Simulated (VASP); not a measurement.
# LuAlPd (P-62m) in VASP: single point with PBEsol

Aim: the single point of LuAlPd with PBEsol.

All numbers are computed with VASP 6.6.1; they aren't measurements. Logs are shortened: lines on timing, memory, paths and dates and some standing lists are left out, and cuts for length are marked.

## Step 1: The cell of the first run

The structure is hexagonal, space group P-62m (No. 189). Conventional cell: a = 7.273 Å, b = 7.273 Å, c = 3.700 Å, α = 90.00°, β = 90.00°, γ = 120.00°. Lu (site symmetry m2m) has 5 Pd at 2.87 to 2.99 Å and 6 Al at 3.08 to 3.20 Å and 6 Lu at 3.70 to 3.80 Å within 3.9 Å. Within 3.4 Å of Al (site symmetry m2m) lie 4 Pd at 2.59 to 2.78 Å and 6 Lu at 3.08 to 3.20 Å and 2 Al at 3.14 Å. Pd (site symmetry -62m) has 6 Al at 2.59 Å and 3 Lu at 2.99 Å within 3.4 Å. Pd (site symmetry -6) has 3 Al at 2.78 Å and 6 Lu at 2.87 Å and 2 Pd at 3.70 Å within 3.8 Å.

## Step 2: Single point, PBEsol

INCAR reads:

```
PREC = Accurate ; ENCUT = 520
EDIFF = 1E-6 ; ISMEAR = 0
SIGMA = 0.15 ; LREAL = False
LASPH = True ; NELM = 100
ALGO = Normal ; ISIF = 2
LWAVE = False ; LCHARG = False
GGA = PS ; NBANDS = 67
```

KPOINTS reads:

```
Automatic mesh
0
Gamma
  4 4 6
```

POSCAR reads:

```
LuAlPd
1.0
    7.2729140000      0.0000000000      0.0000000000
   -3.6364570000      6.2985280000      0.0000000000
    0.0000000000      0.0000000000      3.7004370000
Lu Al Pd
3 3 3
Direct
    0.5882080000      0.0000000000      0.0000000000
    0.0000000000      0.5882080000      0.0000000000
    0.4117920000      0.4117920000      0.0000000000
    0.2491930000      0.0000000000      0.5000000000
    0.0000000000      0.2491930000      0.5000000000
    0.7508070000      0.7508070000      0.5000000000
    0.0000000000      0.0000000000      0.0000000000
    0.3333330000      0.6666670000      0.5000000000
    0.6666670000      0.3333330000      0.5000000000
```

Potentials or basis: VASP PAW PBE potentials, release 64 (Lu, Al, Pd).

Run with:

```console
$ cat potpaw_PBE.64/Lu/POTCAR potpaw_PBE.64/Al/POTCAR potpaw_PBE.64/Pd/POTCAR > POTCAR
$ mpirun -np 1 vasp_std > vasp.out
```

OUTCAR:

```text
PREC = Accurate
   ENCUT = 520
   EDIFF = 1E-6
   ISMEAR = 0
   LREAL = False
   LASPH = True
   NELM = 100
   ISIF = 2
   GGA = PS

 ion  position               nearest neighbor table
   1  0.588  0.000  0.000-   9 2.87   9 2.87   8 2.87   8 2.87   7 2.99   4 3.08   4 3.08   5 3.20
                             6 3.20   5 3.20   6 3.20   2 3.80   3 3.80   3 3.80   2 3.80
   2  0.000  0.588  0.000-   8 2.87   8 2.87   9 2.87   9 2.87   7 2.99   5 3.08   5 3.08   4 3.20
                             4 3.20   6 3.20   6 3.20   1 3.80   1 3.80   3 3.80   3 3.80
   3  0.412  0.412  0.000-   8 2.87   8 2.87   9 2.87   9 2.87   7 2.99   6 3.08   6 3.08   4 3.20
                             4 3.20   5 3.20   5 3.20   1 3.80   1 3.80   2 3.80   2 3.80
   4  0.249  0.000  0.500-   7 2.59   7 2.59   8 2.78   9 2.78   1 3.08   1 3.08   6 3.14   5 3.14
                             3 3.20   2 3.20   3 3.20   2 3.20
   5  0.000  0.249  0.500-   7 2.59   7 2.59   9 2.78   8 2.78   2 3.08   2 3.08   6 3.14   4 3.14
                             1 3.20   1 3.20   3 3.20   3 3.20
   6  0.751  0.751  0.500-   7 2.59   7 2.59   9 2.78   8 2.78   3 3.08   3 3.08   5 3.14   4 3.14
                             1 3.20   1 3.20   2 3.20   2 3.20
   7  0.000  0.000  0.000-   5 2.59   6 2.59   5 2.59   6 2.59   4 2.59   4 2.59   2 2.99   3 2.99
                             1 2.99
   8  0.333  0.667  0.500-   4 2.78   5 2.78   6 2.78   2 2.87   2 2.87   1 2.87   1 2.87   3 2.87
                             3 2.87
   9  0.667  0.333  0.500-   5 2.78   4 2.78   6 2.78   1 2.87   1 2.87   2 2.87   2 2.87   3 2.87
                             3 2.87

  LATTYP: Found a hexagonal cell.
 ALAT       =     7.2729140000
 C/A-ratio  =     0.5087970241

  Lattice vectors:

 A1 = (   7.2729140000,   0.0000000000,   0.0000000000)
 A2 = (  -3.6364570000,   6.2985280000,   0.0000000000)
 A3 = (   0.0000000000,   0.0000000000,   3.7004370000)

Analysis of symmetry for initial positions (statically):
=====================================================================
 Subroutine PRICEL returns:
 Original cell was already a primitive cell.

 Routine SETGRP: Setting up the symmetry group for a
 hexagonal supercell.

 Subroutine GETGRP returns: Found 12 space group operations
 (whereof 12 operations were pure point group operations)
 out of a pool of 24 trial point group operations.

The static configuration has the point symmetry D_3h.

Analysis of symmetry for dynamics (positions and initial velocities):
=====================================================================
 Subroutine PRICEL returns:
 Original cell was already a primitive cell.

 Routine SETGRP: Setting up the symmetry group for a
 hexagonal supercell.

[... 120 lines left out ...]
   NELECT =     114.0000    total number of electrons
   NUPDOWN=      -1.0000    fix difference up-down
   EMIN   =  10.00;   EMAX   =-10.00  energy-range for DOS
   EFERMI =   0.00;   METHOD = LEGACY
   ISMEAR =     0;   SIGMA  =   0.15  broadening in eV -4-tet -1-fermi 0-gaus
   EFERMI_NEDOS =   21; number of points for ismear=-14 and -15
   IALGO  =     38    algorithm
   IMIX   =      4    mixing-type and parameters
     AMIX     =   0.40;   BMIX     =  1.00
     AMIX_MAG =   1.60;   BMIX_MAG =  1.00
  volume/ion in A,a.u.               =      18.83       127.10
  Fermi-wavevector in a.u.,A,eV,Ry     =   1.434310  2.710452 27.990508  2.057244
  Thomas-Fermi vector in A             =   2.553732
   LORBIT       =      0    0 simple, 1 ext, 2 COOP (PROOUT), +10 PAW based schemes
   GGA     = PS    functional components
   LHFCALC =     F    Hartree Fock is set to
   AEXX    =    0.0000 exact exchange contribution
   IVDW    =     0    specifies the selected vdW correction
   LEPSILON=     F    determine dielectric tensor
   LRPA    =     F    only Hartree local field effects (RPA)
 non-spin polarized calculation
 Gauss-broadening in eV      SIGMA  =   0.15
  energy-cutoff  :      520.00
  volume of cell :      169.51
 maximum number of plane-waves:      4598
   NGX = 27   NGY = 27   NGZ = 13

 number of electron     114.0000005 magnetization

 Free energy of the ion-electron system (eV)
  ---------------------------------------------------
  ext. energy  EPLUGINS =         0.00000000
  ---------------------------------------------------
  free energy    TOTEN  =       -52.74504678 eV

  energy without entropy =      -52.65874323  energy(sigma->0) =      -52.70189501

 E-fermi :   6.1341     XC(G=0): -11.6057

 val. band max:        6.1171966774   @ k =   0.0000   0.0000   0.1667
 cond. band min:       6.1497009197   @ k =   0.5000   0.0000   0.1667
 fundamental gap:      0.0325042424
 Fermi energy:         6.1341109666

 k-point     1 :       0.0000    0.0000    0.0000
  band No.  band energies     occupation
      1     -49.8553      2.00000
      2     -49.8512      2.00000
      3     -49.8511      2.00000
      4     -20.6309      2.00000
      5     -20.6035      2.00000
      6     -20.6034      2.00000
[... 1109 lines left out ...]
     66       9.3395      0.00000
     67       9.5112      0.00000

------------------------ aborting loop because EDIFF is reached ----------------------------------------

  FORCE on cell =-STRESS in cart. coord.  units (eV):
  Direction    XX          YY          ZZ          XY          YZ          ZX
  --------------------------------------------------------------------------------------
  -------------------------------------------------------------------------------------
  Total       -1.9362763     -1.9362762     -0.7979941      0.0000000      0.0000000      0.0000000
  in kB      -18.3011083    -18.3011066     -7.5424025      0.0000000      0.0000000      0.0000000
  external PRESSURE =     -14.7148725 kB  Pullay stress =       0.0000000 kB

 VOLUME and BASIS-vectors are now :
 -----------------------------------------------------------------------------
  energy-cutoff  :      520.00
  volume of cell :      169.51
      direct lattice vectors                 reciprocal lattice vectors
     7.272914000  0.000000000  0.000000000     0.137496470  0.079383627  0.000000000
    -3.636457000  6.298528000  0.000000000     0.000000000  0.158767255  0.000000000
     0.000000000  0.000000000  3.700437000     0.000000000  0.000000000  0.270238353

 POSITION                                       TOTAL-FORCE (eV/Angst)
 -----------------------------------------------------------------------------------
      4.27799      0.00000      0.00000         0.019320     -0.000000      0.000000
     -2.13899      3.70484      0.00000        -0.009660      0.016731      0.000000
      1.49746      2.59368      0.00000        -0.009660     -0.016731      0.000000
      1.81236      0.00000      1.85022         0.035408     -0.000000     -0.000000
     -0.90618      1.56955      1.85022        -0.017704      0.030664      0.000000
      2.73028      4.72898      1.85022        -0.017704     -0.030664     -0.000000
      0.00000      0.00000      0.00000        -0.000000     -0.000000      0.000000
     -0.00000      4.19902      1.85022        -0.000000     -0.000000      0.000000
      3.63646      2.09951      1.85022        -0.000000     -0.000000      0.000000
 -----------------------------------------------------------------------------------
    total drift:                               -0.000001     -0.000009     -0.000000

  FREE ENERGIE OF THE ION-ELECTRON SYSTEM (eV)
  ---------------------------------------------------
  free  energy   TOTEN  =       -52.7450467786 eV

  energy  without entropy=      -52.6587432341  energy(sigma->0) =      -52.70189501
```

OSZICAR:

```text
N       E                     dE             d eps       ncg     rms          rms(c)
DAV:   1     0.130523963574E+04    0.13052E+04   -0.38158E+04  3311   0.513E+03
DAV:   2     0.194799233144E+03   -0.11104E+04   -0.10616E+04  2864   0.112E+03
DAV:   3    -0.227715816458E+02   -0.21757E+03   -0.20552E+03  2337   0.249E+02
DAV:   4    -0.517398602408E+02   -0.28968E+02   -0.27910E+02  3154   0.797E+01
DAV:   5    -0.547810464575E+02   -0.30412E+01   -0.30239E+01  3736   0.205E+01    0.145E+01
DAV:   6    -0.534695302726E+02    0.13115E+01   -0.14501E+01  3023   0.210E+01    0.565E+00
DAV:   7    -0.528082997374E+02    0.66123E+00   -0.23953E+00  3856   0.430E+01    0.333E+00
DAV:   8    -0.527952985719E+02    0.13001E-01   -0.11918E+00  2776   0.449E+00    0.189E+00
DAV:   9    -0.527447248506E+02    0.50574E-01   -0.35688E-01  3405   0.549E+00    0.407E-01
DAV:  10    -0.527451315379E+02   -0.40669E-03   -0.33666E-02  3440   0.188E+00    0.243E-01
DAV:  11    -0.527453103742E+02   -0.17884E-03   -0.50781E-03  3066   0.544E-01    0.145E-01
DAV:  12    -0.527450216537E+02    0.28872E-03   -0.16627E-03  3488   0.338E-01    0.226E-02
DAV:  13    -0.527450459011E+02   -0.24247E-04   -0.28465E-04  2642   0.119E-01    0.145E-02
DAV:  14    -0.527450477635E+02   -0.18623E-05   -0.23074E-05  3144   0.755E-02    0.901E-03
DAV:  15    -0.527450467786E+02    0.98483E-06   -0.55425E-06  2319   0.341E-02
   1 F= -.52745047E+02 E0= -.52701895E+02  d E =-.863035E-01
```

stdout:

```text
POSCAR found type information on POSCAR LuAlPd
 POSCAR found :  3 types and       9 ions
 scaLAPACK will be used
 -----------------------------------------------------------------------------
|                                                                             |
|                                                                             |
|     You enforced a specific xc type in the INCAR file but a different       |
|     I HOPE YOU KNOW WHAT YOU ARE DOING!                                     |
|                                                                             |
 -----------------------------------------------------------------------------

 LDA part: xc-table for (Slater+PW92), standard interpolation
 POSCAR, INCAR and KPOINTS ok, starting setup
 FFT: planning ... GRIDC
 FFT: planning ... GRID_SOFT
 FFT: planning ... GRID
 WAVECAR not read
 entering main loop
```

Run time: 4.1 min. Hardware: 1 thread of AMD EPYC 7R13 (Zen 3), shared host; peak memory 0.32 GiB.

What came out:

* Free energy: -52.7450 eV
* Pressure: -1.5 GPa
* Largest force: 0.035 eV/Å
* Band gap on the k mesh: zero (bands 57 and 58 overlap by 1.62 eV)

Forces on the atoms (eV/Å):
```
Lu   0.019  0.000  0.000
Lu  -0.010  0.017  0.000
Lu  -0.010 -0.017  0.000
Al   0.035  0.000  0.000
Al  -0.018  0.031  0.000
Al  -0.018 -0.031  0.000
Pd   0.000  0.000  0.000
Pd   0.000  0.000  0.000
Pd   0.000  0.000  0.000
```

Caveat: the PAW data sets were made with another functional, which shifts forces and pressure a little; spin-orbit coupling is left out, which moves the levels of the heavy elements.

The gap in the log of VASP goes by the Fermi energy; the results here count the filled bands.